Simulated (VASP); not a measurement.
# Sr2Rh (Fm-3m) in VASP: settings compared

Sr2Rh is run at these levels: PBEsol+D3(BJ), LDA; tasks: single point, relaxation of cell and atoms.

All numbers are computed with VASP 6.6.1; they aren't measurements. Logs are shortened: lines on timing, memory, paths and dates and some standing lists are left out, and cuts for length are marked.

## 1. The cell of the first run

The structure is cubic, space group Fm-3m (No. 225). The conventional cell has a = 7.059 Å, b = 7.059 Å, c = 7.059 Å, α = 90.00°, β = 90.00°, γ = 90.00°. Within 4.0 Å of Sr (site symmetry -43m) lie 4 Rh at 3.06 Å and 6 Sr at 3.53 Å. Rh (site symmetry m-3m) has 8 Sr at 3.06 Å within 4.0 Å.

## 2. Single point, PBEsol+D3(BJ)

INCAR reads:

```
PREC = Accurate
ENCUT = 500
EDIFF = 1E-6
ISMEAR = 1
SIGMA = 0.1
LREAL = False
LASPH = True
NELM = 120
ALGO = Normal
ISIF = 2
LWAVE = False
LCHARG = False
GGA = PS
IVDW = 12
NBANDS = 24
GGA_COMPAT = False
```

KPOINTS reads:

```
Automatic mesh
0
Gamma
  7 7 7
```

POSCAR reads:

```
Sr2Rh
1.0
    0.0000000000      3.5297227649      3.5297227649
    3.5297227649      0.0000000000      3.5297227649
    3.5297227649      3.5297227649      0.0000000000
Sr Rh
2 1
Direct
    0.7500000000      0.7500000000      0.7500000000
    0.2500000000      0.2500000000      0.2500000000
    0.0000000000      0.0000000000      0.0000000000
```

Potentials or basis: VASP PAW PBE potentials, release 64 (Sr_sv, Rh_pv).

Launch:

```
$ cat potpaw_PBE.64/Sr_sv/POTCAR potpaw_PBE.64/Rh_pv/POTCAR > POTCAR
$ mpirun -np 1 vasp_std > vasp.out
```

OUTCAR:

```text
PREC = Accurate
   ENCUT = 500
   EDIFF = 1E-6
   ISMEAR = 1
   LREAL = False
   LASPH = True
   NELM = 120
   ISIF = 2
   GGA = PS
   IVDW = 12
 IVDW          = 12

 ion  position               nearest neighbor table
   1  0.750  0.750  0.750-   3 3.06   3 3.06   3 3.06   3 3.06   2 3.53   2 3.53   2 3.53   2 3.53
                             2 3.53   2 3.53
   2  0.250  0.250  0.250-   3 3.06   3 3.06   3 3.06   3 3.06   1 3.53   1 3.53   1 3.53   1 3.53
                             1 3.53   1 3.53
   3  0.000  0.000  0.000-   1 3.06   1 3.06   1 3.06   2 3.06   2 3.06   2 3.06   2 3.06   1 3.06

  LATTYP: Found a face centered cubic cell.
 ALAT       =     7.0594455298

  Lattice vectors:

 A1 = (   0.0000000000,   3.5297227649,   3.5297227649)
 A2 = (   3.5297227649,   0.0000000000,   3.5297227649)
 A3 = (   3.5297227649,   3.5297227649,   0.0000000000)

Analysis of symmetry for initial positions (statically):
=====================================================================
 Subroutine PRICEL returns:
 Original cell was already a primitive cell.

 Routine SETGRP: Setting up the symmetry group for a
 face centered cubic supercell.

 Subroutine GETGRP returns: Found 48 space group operations
 (whereof 48 operations were pure point group operations)
 out of a pool of 48 trial point group operations.

The static configuration has the point symmetry O_h .

Analysis of symmetry for dynamics (positions and initial velocities):
=====================================================================
 Subroutine PRICEL returns:
 Original cell was already a primitive cell.

 Routine SETGRP: Setting up the symmetry group for a
 face centered cubic supercell.

 Subroutine GETGRP returns: Found 48 space group operations
 (whereof 48 operations were pure point group operations)
 out of a pool of 48 trial point group operations.

The dynamic configuration has the point symmetry O_h .

 Subroutine INISYM returns: Found 48 space group operations
 (whereof 48 operations are pure point group operations),
 and found     1 'primitive' translations

----------------------------------------------------------------------------------------

                                     Primitive cell

  volume of cell :      87.9532

  direct lattice vectors                    reciprocal lattice vectors
     0.000000000  3.529722765  3.529722765    -0.141654185  0.141654185  0.141654185
     3.529722765  0.000000000  3.529722765     0.141654185 -0.141654185  0.141654185
     3.529722765  3.529722765  0.000000000     0.141654185  0.141654185 -0.141654185

  length of vectors
     4.991781806  4.991781806  4.991781806     0.245352245  0.245352245  0.245352245

  position of ions in fractional coordinates (direct lattice)
     0.750000000  0.750000000  0.750000000
     0.250000000  0.250000000  0.250000000
     0.000000000  0.000000000  0.000000000

  ion indices of the primitive-cell ions
   primitive index   ion index
                 1           1
                 2           2
                 3           3

----------------------------------------------------------------------------------------

 KPOINTS: Automatic mesh

Automatic generation of k-mesh.
 Grid dimensions read from file:
 generate k-points for:    7    7    7

 Generating k-lattice:

  Cartesian coordinates                     Fractional coordinates (reciprocal lattice)
    -0.020236312  0.020236312  0.020236312     0.142857143  0.000000000  0.000000000
     0.020236312 -0.020236312  0.020236312     0.000000000  0.142857143  0.000000000
     0.020236312  0.020236312 -0.020236312     0.000000000  0.000000000  0.142857143

  Length of vectors
     0.035050321  0.035050321  0.035050321

  Shift w.r.t. Gamma in fractional coordinates (k-lattice)
     0.000000000  0.000000000  0.000000000

 Subroutine IBZKPT returns following result:
 ===========================================

 Found     20 irreducible k-points:

 Following reciprocal coordinates:
            Coordinates               Weight
  0.000000  0.000000  0.000000      1.000000
  0.142857  0.000000  0.000000      8.000000
  0.285714  0.000000  0.000000      8.000000
  0.428571  0.000000  0.000000      8.000000
  0.142857  0.142857  0.000000      6.000000
  0.285714  0.142857  0.000000     24.000000
[... 12 lines left out ...]
 -0.428571  0.428571  0.142857     24.000000
 -0.285714  0.428571  0.142857     24.000000
   k-points           NKPTS =     20   k-points in BZ     NKDIM =     20   number of bands    NBANDS=     24
   number of dos      NEDOS =    301   number of ions     NIONS =      3
   total plane-waves  NPLWV =  46656
   dimension x,y,z NGX =    36 NGY =   36 NGZ =   36
   dimension x,y,z NGXF=    72 NGYF=   72 NGZF=   72
   ions per type =               2   1
   NGX,Y,Z   is equivalent  to a cutoff of  11.99, 11.99, 11.99 a.u.
   NGXF,Y,Z  is equivalent  to a cutoff of  23.98, 23.98, 23.98 a.u.
 SYSTEM =  unknown system
   PREC   = accura    normal or accurate (medium, high low for compatibility)
   ISTART =      0    job   : 0-new  1-cont  2-samecut
   ICHARG =      2    charge: 1-file 2-atom 10-const
   ISPIN  =      1    spin polarized calculation?
   LNONCOLLINEAR =      F non collinear calculations
   LSORBIT =      F    spin-orbit coupling
   LASPH  =      T    aspherical Exc in radial PAW
   ENCUT  =  500.0 eV  36.75 Ry    6.06 a.u.   9.10  9.10  9.10*2*pi/ulx,y,z
   NELM   =    120;   NELMIN=  2; NELMDL= -5     # of ELM steps
   EDIFF  = 0.1E-05   stopping-criterion for ELM
   LREAL  =      F    real-space projection
   EDIFFG = 0.1E-04   stopping-criterion for IOM
   NSW    =      0    number of steps for IOM
   IBRION =     -1    ionic relax: 0-MD 1-quasi-New 2-CG
   NFREE  =      0    steps in history (QN), initial steepest desc. (CG)
   ISIF   =      2    stress and relaxation
   ISYM   =      2    0-nonsym 1-usesym 2-fastsym
   POTIM  = 0.5000    time-step for ionic-motion
   TEBEG  =    0.0;   TEEND  =   0.0 temperature during run
   PSTRESS=    0.0 pullay stress
   NELECT =      35.0000    total number of electrons
   NUPDOWN=      -1.0000    fix difference up-down
   EMIN   =  10.00;   EMAX   =-10.00  energy-range for DOS
   EFERMI =   0.00;   METHOD = LEGACY
   ISMEAR =     1;   SIGMA  =   0.10  broadening in eV -4-tet -1-fermi 0-gaus
   EFERMI_NEDOS =   21; number of points for ismear=-14 and -15
   IALGO  =     38    algorithm
   IMIX   =      4    mixing-type and parameters
     AMIX     =   0.40;   BMIX     =  1.00
     AMIX_MAG =   1.60;   BMIX_MAG =  1.00
  volume/ion in A,a.u.               =      29.32       197.85
  Fermi-wavevector in a.u.,A,eV,Ry     =   1.204149  2.275512 19.728107  1.449975
  Thomas-Fermi vector in A             =   2.339882
   LORBIT       =      0    0 simple, 1 ext, 2 COOP (PROOUT), +10 PAW based schemes
   GGA     = PS    functional components
   LHFCALC =     F    Hartree Fock is set to
   AEXX    =    0.0000 exact exchange contribution
   IVDW    =    12    specifies the selected vdW correction
   LEPSILON=     F    determine dielectric tensor
   LRPA    =     F    only Hartree local field effects (RPA)
 non-spin polarized calculation
 Methfessel and Paxton  Order N= 1 SIGMA  =   0.10
  energy-cutoff  :      500.00
  volume of cell :       87.95
 maximum number of plane-waves:      2247
   NGX = 19   NGY = 19   NGZ = 19

 number of electron      34.9999997 magnetization

 Free energy of the ion-electron system (eV)
  ---------------------------------------------------
  ext. energy  EPLUGINS =         0.00000000
  ---------------------------------------------------
  free energy    TOTEN  =       -11.92515092 eV

  energy without entropy =      -11.91957786  energy(sigma->0) =      -11.92329324

 E-fermi :   3.5860     XC(G=0):  -9.5458

 val. band max:        3.5827084517   @ k =  -0.2857   0.1429   0.0000
 cond. band min:       3.5961777344   @ k =   0.4286   0.2857   0.1429
 fundamental gap:      0.0134692827
 Fermi energy:         3.5860216464

 k-point     1 :       0.0000    0.0000    0.0000
  band No.  band energies     occupation
      1     -41.4510      2.00000
      2     -41.4510      2.00000
      3     -41.4510      2.00000
      4     -31.5057      2.00000
      5     -31.3412      2.00000
      6     -13.7963      2.00000
[... 16 lines left out ...]
     23       8.7186      0.00000
     24      10.7988      0.00000

 k-point     2 :       0.1429    0.0000    0.0000
  band No.  band energies     occupation
      1     -41.4511      2.00000
      2     -41.4510      2.00000
      3     -41.4510      2.00000
      4     -31.4970      2.00000
      5     -31.3492      2.00000
      6     -13.7757      2.00000
[... 16 lines left out ...]
     23       9.3298      0.00000
     24       9.7859      0.00000

 k-point     3 :       0.2857    0.0000    0.0000
  band No.  band energies     occupation
      1     -41.4514      2.00000
      2     -41.4510      2.00000
      3     -41.4510      2.00000
      4     -31.4730      2.00000
      5     -31.3715      2.00000
      6     -13.7207      2.00000
[... 16 lines left out ...]
     23       8.2729      0.00000
     24       9.0793      0.00000

 k-point     4 :       0.4286    0.0000    0.0000
  band No.  band energies     occupation
      1     -41.4517      2.00000
      2     -41.4510      2.00000
      3     -41.4510      2.00000
      4     -31.4396      2.00000
      5     -31.4035      2.00000
      6     -13.6439      2.00000
[... 16 lines left out ...]
     23       7.3423      0.00000
     24       8.0120      0.00000

 k-point     5 :       0.1429    0.1429    0.0000
  band No.  band energies     occupation
      1     -41.4511      2.00000
      2     -41.4510      2.00000
      3     -41.4510      2.00000
      4     -31.4945      2.00000
      5     -31.3513      2.00000
      6     -13.8096      2.00000
[... 343 lines left out ...]
 k-point    18 :      -0.4286    0.2857    0.1429
  band No.  band energies     occupation
      1     -41.4516      2.00000
      2     -41.4513      2.00000
      3     -41.4511      2.00000
      4     -31.4342      2.00000
      5     -31.4076      2.00000
      6     -13.8715      2.00000
[... 16 lines left out ...]
     23       7.2151      0.00000
     24       7.7037      0.00000

 k-point    19 :      -0.4286    0.4286    0.1429
  band No.  band energies     occupation
      1     -41.4517      2.00000
      2     -41.4513      2.00000
      3     -41.4511      2.00000
      4     -31.4392      2.00000
      5     -31.4018      2.00000
      6     -13.9419      2.00000
[... 16 lines left out ...]
     23       7.2198      0.00000
     24       7.9437      0.00000

 k-point    20 :      -0.2857    0.4286    0.1429
  band No.  band energies     occupation
      1     -41.4516      2.00000
      2     -41.4514      2.00000
      3     -41.4511      2.00000
      4     -31.4235      2.00000
      5     -31.4174      2.00000
      6     -13.9432      2.00000
[... 16 lines left out ...]
     23       6.9497      0.00000
     24       7.8708      0.00000

------------------------ aborting loop because EDIFF is reached ----------------------------------------

 Edisp (eV)   -1.14304

 E8    (eV) :    -0.8466

  FORCE on cell =-STRESS in cart. coord.  units (eV):
  Direction    XX          YY          ZZ          XY          YZ          ZX
  --------------------------------------------------------------------------------------
  -------------------------------------------------------------------------------------
  Total       0.11566     0.11566     0.11566    -0.00000     0.00000    -0.00000
  in kB       2.10685     2.10685     2.10685    -0.00000     0.00000    -0.00000
  external pressure =        2.11 kB  Pullay stress =        0.00 kB

 VOLUME and BASIS-vectors are now :
 -----------------------------------------------------------------------------
  energy-cutoff  :      500.00
  volume of cell :       87.95
      direct lattice vectors                 reciprocal lattice vectors
     0.000000000  3.529722765  3.529722765    -0.141654185  0.141654185  0.141654185
     3.529722765  0.000000000  3.529722765     0.141654185 -0.141654185  0.141654185
     3.529722765  3.529722765  0.000000000     0.141654185  0.141654185 -0.141654185

 POSITION                                       TOTAL-FORCE (eV/Angst)
 -----------------------------------------------------------------------------------
      5.29458      5.29458      5.29458        -0.000000     -0.000000      0.000000
      1.76486      1.76486      1.76486         0.000000      0.000000     -0.000000
      0.00000      0.00000      0.00000        -0.000000     -0.000000     -0.000000
 -----------------------------------------------------------------------------------
    total drift:                                0.000000      0.000000      0.000000

  FREE ENERGIE OF THE ION-ELECTRON SYSTEM (eV)
  ---------------------------------------------------
  free  energy   TOTEN  =       -13.0681881608 eV

  energy  without entropy=      -13.0626150943  energy(sigma->0) =      -13.06633047
```

Wall time 34 s (1 thread of Intel Xeon 8481C, shared host); peak memory 0.23 GiB.

Results:

```yaml
Free_energy: -13.0682 eV
Pressure: 0.2 GPa
Band_gap_on_the_k_mesh: zero (an odd number of electrons rules out a gap without spin polarisation)
Dispersion_energy_per_atom: -0.381 eV
```

Caveat: the PAW data sets were made with another functional, which shifts forces and pressure a little.

## 3. Relaxation of cell and atoms, LDA

This run uses another cell than the first one, of 32.44 Å³/atom.

INCAR reads:

```
SYSTEM = Sr2Rh
PREC = Accurate
ENCUT = 500
EDIFF = 1E-7
ISMEAR = 1
SIGMA = 0.1
LREAL = .FALSE.
LASPH = .TRUE.
NELM = 120
ALGO = Normal
ISIF = 3
LWAVE = .FALSE.
LCHARG = .FALSE.
IBRION = 2
NSW = 60
EDIFFG = -0.01
GGA_COMPAT = .FALSE.
NELMIN = 4
```

KPOINTS reads:

```
Automatic mesh
0
G
  7 7 7
  0 0 0
```

POSCAR reads:

```
Sr2Rh
1.0
    0.0000000000      3.6509551100      3.6509551100
    3.6509551100      0.0000000000      3.6509551100
    3.6509551100      3.6509551100      0.0000000000
Sr Rh
2 1
Direct
    0.7500000000      0.7500000000      0.7500000000
    0.2500000000      0.2500000000      0.2500000000
    0.0000000000      0.0000000000      0.0000000000
```

Potentials or basis: VASP PAW LDA potentials, release 64 (Sr_sv, Rh_pv).

Launch:

```
$ cat potpaw_LDA.64/Sr_sv/POTCAR potpaw_LDA.64/Rh_pv/POTCAR > POTCAR
$ mpirun -np 1 vasp_std > vasp.out
```

Run time: 95 s. Hardware: 1 thread of Intel Xeon 8481C, shared host; peak memory 0.22 GiB.

The run converged. Its results:

- Free energy: -12.8112 eV
- Relaxed volume: 29.67 Å³/atom
- Relaxed cell: a = 5.012 Å, b = 5.012 Å, c = 5.012 Å, α = 60.00°, β = 60.00°, γ = 60.00°
- Space group after relaxing (to 0.1 Å): Fm-3m (No. 225)
- Energy gained by relaxing: 26.7 meV/atom
- Ionic steps: 3
- Pressure after relaxing: 0.0 GPa
- Band gap on the k mesh: zero (an odd number of electrons rules out a gap without spin polarisation)

Step by step:
| step | energy change (eV) | largest force (eV/Å) | pressure (GPa) | volume (Å³) |
| --- | --- | --- | --- | --- |
| 1 | 0.0000 | 0.0000 | -2.90 | 97.33 |
| 2 | -0.0799 | 0.0000 | -0.13 | 89.30 |
| 3 | -0.0800 | 0.0000 | 0.01 | 89.01 |

Final structure:
```yaml
crystal:
  lattice:
    - [0.00000, 3.54379, 3.54379]
    - [3.54379, 0.00000, 3.54379]
    - [3.54379, 3.54379, 0.00000]
  atoms:
    - { symbol: Sr, position: [0.75000, 0.75000, 0.75000] }
    - { symbol: Sr, position: [0.25000, 0.25000, 0.25000] }
    - { symbol: Rh, position: [0.00000, 0.00000, 0.00000] }
```

Levels at points of the mesh, in eV from the Fermi level:
| k point | band 14 | band 15 | band 16 | band 17 | band 18 | band 19 | band 20 | band 21 |
| --- | --- | --- | --- | --- | --- | --- | --- | --- |
| (0.00, 0.00, 0.00) | -1.82 | -1.19 | -1.19 | -1.19 | 0.51 | 0.51 | 0.51 | 2.73 |

## 4. Relaxation of cell and atoms, PBEsol+D3(BJ)

This run uses another cell than the first one, of 32.44 Å³/atom.

INCAR reads:

```
ALGO = Normal ; EDIFF = 1E-7
EDIFFG = -0.01 ; ENCUT = 500
GGA = PS ; GGA_COMPAT = False
IBRION = 2 ; ISIF = 3
ISMEAR = 1 ; IVDW = 12
LASPH = True ; LCHARG = False
LREAL = False ; LWAVE = False
NELM = 120 ; NELMIN = 4
NSW = 60 ; PREC = Accurate
SIGMA = 0.1
```

KPOINTS reads:

```
k-points
0
Gamma
  7 7 7
```

POSCAR is that of step 3.

Potentials or basis: VASP PAW PBE potentials, release 64 (Sr_sv, Rh_pv).

Launch:

```
$ cat potpaw_PBE.64/Sr_sv/POTCAR potpaw_PBE.64/Rh_pv/POTCAR > POTCAR
$ mpirun -np 1 vasp_std > vasp.out
```

Wall time 1.9 min (1 thread of Intel Xeon (Emerald Rapids), shared host); peak memory 0.27 GiB.

It converged, with:

```yaml
Free_energy: -13.0699 eV
Relaxed_volume: 29.48 Å³/atom
Relaxed_cell: a = 5.001 Å, b = 5.001 Å, c = 5.001 Å, α = 60.00°, β = 60.00°, γ = 60.00°
Space_group_after_relaxing_to_0.1_Å: Fm-3m (No. 225)
Energy_gained_by_relaxing: 30.2 meV/atom
Ionic_steps: 3
Pressure_after_relaxing: 0.0 GPa
Band_gap_on_the_k_mesh: zero (an odd number of electrons rules out a gap without spin polarisation)
Dispersion_energy_per_atom: -0.379 eV
```

The path:
```tsv
step	energy change (eV)	largest force (eV/Å)	pressure (GPa)	volume (Å³)
1	0.0000	0.0000	-3.04	97.33
2	-0.0903	0.0000	-0.21	88.91
3	-0.0907	0.0000	-0.01	88.43
```

Final structure:
```
Sr Rh
1.0
     0.00000    3.53615    3.53615
     3.53615    0.00000    3.53615
     3.53615    3.53615    0.00000
Sr Rh
2 1
Direct
  0.75000 0.75000 0.75000
  0.25000 0.25000 0.25000
  0.00000 0.00000 0.00000
```

Levels at points of the mesh, in eV from the Fermi level:
```csv
k point,band 13,band 14,band 15,band 16,band 17,band 18,band 19,band 20,band 21
"(0.00, 0.00, 0.00)",-1.82,-1.82,-1.19,-1.19,-1.19,0.53,0.53,0.53,2.79
```

Caveat: the PAW data sets were made with another functional, which shifts forces and pressure a little.

## 5. The runs side by side

```csv
task,level,potentials or basis,cell,gap on the mesh (eV),pressure (GPa),relaxed volume (Å³/atom)
single point,PBEsol+D3(BJ),"VASP PAW PBE potentials, release 64 (Sr_sv, Rh_pv)","a = 4.992 Å, angles 60.0°, 3 atoms",none,0.2,-
relaxation of cell and atoms,LDA,"VASP PAW LDA potentials, release 64 (Sr_sv, Rh_pv)","relaxed from a = 5.163 Å, angles 60.0°, 3 atoms",none,0.0,29.67
relaxation of cell and atoms,PBEsol+D3(BJ),"VASP PAW PBE potentials, release 64 (Sr_sv, Rh_pv)","relaxed from a = 5.163 Å, angles 60.0°, 3 atoms",none,0.0,29.48
```

Alike in all rows: no spin polarisation; k mesh 7 × 7 × 7; cutoff (eV) 500; smearing methfessel-paxton 0.1 eV.

Caveats: the PAW data sets were made with another functional, which shifts forces and pressure a little (at least some runs).

Total energies depend on the potentials used, so only differences within one code and one set of settings carry meaning.

The gap in the log of VASP goes by the Fermi energy; the results here count the filled bands.